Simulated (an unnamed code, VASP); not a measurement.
# ZrO2: VASP beside the unnamed code, part 2 of 2

One calculation is typed for both programs; each brings its own data sets and cutoff. How far apart do they land?

VASP 6.6.1 and the unnamed code.

So far. Step 3 (VASP: single point, PBEsol): The run ends at a pressure of -10.37 GPa. Step 6 (unnamed code: single point, LDA, volume scaled by 1.03): The run ends at a pressure of -8.21 GPa.

## 8. Comparison

What differs besides the data sets and the points named for the pairs above, as far as they apply: the two LDA forms differ slightly; the cutoff is 420 eV in the unnamed code and 560 eV in VASP; VASP's log shows a relativistic correction to its local exchange, the unnamed code's none. Total energies have different zeros and are not compared.

Compared:

| quantity | unnamed code | VASP | difference |
| --- | --- | --- | --- |
| pressure (GPa) | -8.21 | -7.52 | -0.69 |
| pressure without the unnamed code's Pulay correction (GPa) | -9.17 | -7.52 | -1.66 |
| gap on the k mesh (eV) | 3.262 | 3.245 | +0.017 |

A gap on the mesh is an upper bound, since the band edges may lie between its points. The unnamed code's pressure holds a Pulay correction of 0.97 GPa; VASP's holds none.

## 9. What the set-up changes

Further runs change the set-up of one program: the unnamed code's method, potentials or start, or VASP's data sets, cutoff or form of LDA. The table gives the unnamed code less VASP for each quantity, since a change that brings one quantity closer may part another.

| run | pressure (GPa) | gap on the k mesh (eV) |
| --- | --- | --- |
| as above | -0.69 | 0.017 |
| unnamed code's all-electron LAPW method | -0.62 | 0.017 |

The further unnamed-code run took 7 s on 2 threads of Arm Neoverse V1, shared host.

## 10. VASP: single point, r2SCAN, volume scaled by 1.015

With cell and atoms fixed, the geometry can't cause a difference; cores, projectors, grids and the points listed under the comparison can. The cell compared in this pair holds 33.48 Å³, against 32.79 Å³ for the pair before.

The input asks for a relaxation, which ended at its first step since no free force or stress exceeded the threshold; so it serves as a single point.

File INCAR:

```
SYSTEM = ZrO2
PREC = Accurate
ENCUT = 560
EDIFF = 1E-06
NELM = 100
ISMEAR = 0
SIGMA = 0.03
LREAL = .FALSE.
ALGO = Normal
METAGGA = R2SCAN
LASPH = .TRUE.
NBANDS = 18
LORBIT = 11
LWAVE = .FALSE.
LCHARG = .FALSE.
KPAR = 4
IBRION = 2
NSW = 30
ISIF = 4
EDIFFG = -0.01
```

File POSCAR:

```
ZrO2
1.0
    0.0000000000      2.5581678846      2.5581678846
    2.5581678846      0.0000000000      2.5581678846
    2.5581678846      2.5581678846      0.0000000000
Zr O
1 2
Direct
    0.0000000000      0.0000000000      0.0000000000
    0.7500000000      0.7500000000      0.7500000000
    0.2500000000      0.2500000000      0.2500000000
```

File KPOINTS:

```
Automatic mesh
0
Gamma
8 8 8
0 0 0
```

PAW data sets: Zr_sv and O (PBE family, release 64).

On the command line:

```console
$ mpirun -np 4 vasp_std
```

Numbers of over 12 decimals in the logs are rounded to 6 here.

The program printed:

```text
[banner, memory and clock lines left out]
running    4 mpi-ranks, on    1 nodes
[...]
[... a notice as in an earlier step ...]

 LDA part: xc-table for (None), standard interpolation
 POSCAR, INCAR and KPOINTS ok, starting setup
[...]
entering main loop
       N       E                     dE             d eps       ncg     rms          rms(c)
DAV:   1     0.173527058769E+03    0.17353E+03   -0.15288E+04  1044   0.148E+03
DAV:   2    -0.510994091345E+02   -0.22463E+03   -0.21930E+03  1300   0.379E+02
DAV:   3    -0.616326172358E+02   -0.10533E+02   -0.10481E+02  1558   0.760E+01
DAV:   4    -0.619153530630E+02   -0.28274E+00   -0.28240E+00  1502   0.949E+00
[...]
DAV:  12    -0.458531140047E+02    0.10927E-03   -0.52605E-04  1226   0.193E-01    0.577E-02
DAV:  13    -0.458531102844E+02    0.37203E-05   -0.37461E-05  1170   0.562E-02    0.152E-03
DAV:  14    -0.458531101759E+02    0.10848E-06   -0.68730E-07   818   0.620E-03
   1 F= -.45853110E+02 E0= -.45853110E+02  d E =-.458531E+02
[...]
reached required accuracy - stopping structural energy minimisation
```

Parts of OUTCAR (step 10):

```text
  Total       -0.7751062     -0.7751062     -0.7751062      0.0000000      0.0000000     -0.0000000
  in kB      -37.0898145    -37.0898145    -37.0898145      0.0000000      0.0000000     -0.0000000
  external PRESSURE =     -37.0898145 kB  Pullay stress =       0.0000000 kB

 POSITION                                       TOTAL-FORCE (eV/Angst)
 -----------------------------------------------------------------------------------
      0.00000      0.00000      0.00000        -0.000000     -0.000000     -0.000000
      3.83725      3.83725      3.83725        -0.000000     -0.000000      0.000000
      1.27908      1.27908      1.27908         0.000000      0.000000     -0.000000
 -----------------------------------------------------------------------------------
    total drift:                                0.000000      0.000000      0.000000

  FREE ENERGIE OF THE ION-ELECTRON SYSTEM (eV)
  ---------------------------------------------------
  free  energy   TOTEN  =       -45.8531101759 eV

  energy  without entropy=      -45.8531101759  energy(sigma->0) =      -45.85311018

[... 2 parts as in an earlier step ...]

[... 2 further parts left out ...]
[key lines of the parts left out:]
E-fermi :   6.9473
```

## 11. The unnamed code: single point, r2SCAN, volume scaled by 1.015

The same cell, functional, mesh and smearing now go to the unnamed code, which takes its cutoff from its data sets.

The cell is a member of a volume series, scaled by 1.015 from a relaxed one, so a pressure remains.

File input.yaml:

```yaml
crystal:
  lattice:
    - [0.0, 2.55816788, 2.55816788]
    - [2.55816788, 0.0, 2.55816788]
    - [2.55816788, 2.55816788, 0.0]
  atoms:
    - { symbol: Zr, position: [0.0, 0.0, 0.0] }
    - { symbol: O, position: [0.75, 0.75, 0.75] }
    - { symbol: O, position: [0.25, 0.25, 0.25] }
hamiltonian:
  xc: r2scan
  pseudopotentials: { kind: paw }
kpoints:
  mp_grid: { grid: [8, 8, 8] }
scf:
  occupations: { method: gaussian, width: 0.03 }
  n_extra_bands: 4
output:
  forces: true
  stress: true
  eigenvalues: true
```

On the command line:

```console
$ dft run input.yaml --threads 2 --pin off --max-ram 4608MiB --backend cpu --events-out ev --progress --plain --runs-dir out
```

The program printed:

```text
[...]
Crystal: 3 atoms, lattice volume = 33.482 Å³
Basis set: ecut = 500 eV, 869 PW (Γ), exchange–correlation on 108×108×108 points (64 copies of the dense FFT grid, shifted against one another)
Bands: 16, of which v1, the nominal top of the filled ones, is band 12 counted from 1 (11 counted from 0)
Symmetry: 48 space group operations
[...]
k-points: 29 of 512
[...]
--- Band table (eV; the first three rows and the last of 29) ---
  k-point 0: bands = [... 8 lower, 6.3642, 11.0453, 11.0453, 11.0453, 15.4256, 15.4256, 18.6557, 21.3597]
  k-point 1: bands = [... 8 lower, 6.7737, 10.6827, 10.7851, 10.7851, 15.6868, 15.6868, 19.1115, 20.8538]
  k-point 2: bands = [... 8 lower, 7.7443, 9.9536, 10.3071, 10.3071, 16.0694, 16.0694, 18.8150, 20.7090]
  k-point 28: bands = [... 8 lower, 9.1948, 9.1948, 10.2312, 11.3811, 16.4272, 16.6052, 18.2805, 18.2805]
[key lines of the parts left out:]
SCF converged after 6 iterations
Free energy (F): -5338.052778 eV
Fermi energy:    13.507212 eV
P = ⅓ Tr σ = -3.9477 GPa (-39.477 kbar)
```

It took 1.6 s on 2 threads of Arm Neoverse V1, shared host; peak memory 0.34 GiB.

The run ends at a pressure of -3.95 GPa.

## 12. Differences

What differs besides the data sets and the points named for the pairs above, as far as they apply: VASP keeps PBE cores, the unnamed code makes them for the functional; the cutoff is 500 eV in the unnamed code and 560 eV in VASP. Total energies have different zeros and are not compared.

Compared:

| quantity | unnamed code | VASP | difference |
| --- | --- | --- | --- |
| pressure (GPa) | -3.95 | -3.71 | -0.24 |
| pressure without the unnamed code's Pulay correction (GPa) | -4.08 | -3.71 | -0.37 |
| gap on the k mesh (eV) | 3.837 | 3.824 | +0.013 |

A gap on the mesh is an upper bound, since the band edges may lie between its points. The unnamed code's pressure holds a Pulay correction of 0.14 GPa; VASP's holds none.

## 13. Other set-ups

Further runs change the set-up of one program: the unnamed code's method, potentials or start, or VASP's data sets, cutoff or form of LDA. The table gives the unnamed code less VASP for each quantity, since a change that brings one quantity closer may part another.

| run | pressure (GPa) | gap on the k mesh (eV) |
| --- | --- | --- |
| as above | -0.24 | 0.013 |
| unnamed code's all-electron LAPW method | -0.36 | 0.0093 |

The further unnamed-code run took 9 s on 2 threads of Arm Neoverse V1, shared host.

## 14. Summary of results

| Property | Result |
| --- | --- |
| difference in gap on the k mesh (single point, PBEsol) | 0.0045 eV |
| difference in gap on the k mesh (single point, LDA, volume scaled by 1.03) | 0.017 eV |
| difference in pressure (single point, LDA, volume scaled by 1.03) | -0.69 GPa |
| difference in gap on the k mesh (single point, r2SCAN, volume scaled by 1.015) | 0.013 eV |

The difference in pressure is -0.69 GPa (single point, LDA, volume scaled by 1.03), within the 1 GPa picked in this series as the mark of a large difference. For single point, PBEsol, no further run moves any of the tabulated differences by more than a quarter of its size. For single point, LDA, volume scaled by 1.03, no further run moves any of the tabulated differences by more than a quarter of its size. Single point, r2SCAN, volume scaled by 1.015, the unnamed code's all-electron LAPW method: the difference in pressure goes from -0.24 to -0.36 GPa; the difference in gap on the k mesh goes from 0.013 to 0.0093 eV. 2 further runs of this series are not shown here. Such differences can come from data sets, numerical settings and the points named under the comparisons, not from the functional's error against experiment.

[Lines on the potential files, build, host, timing and source positions are cut from VASP's logs without a mark.]

[Logs are printed without paths, hosts, clocks, repeated set-up lines and the standing remarks that a program may print on its own settings, such as how far it seeks lower states.]

[Hosts, paths, dates, database ids (printed as entryN), source tags and the programs' standing remarks are cut or masked in the printed files.]
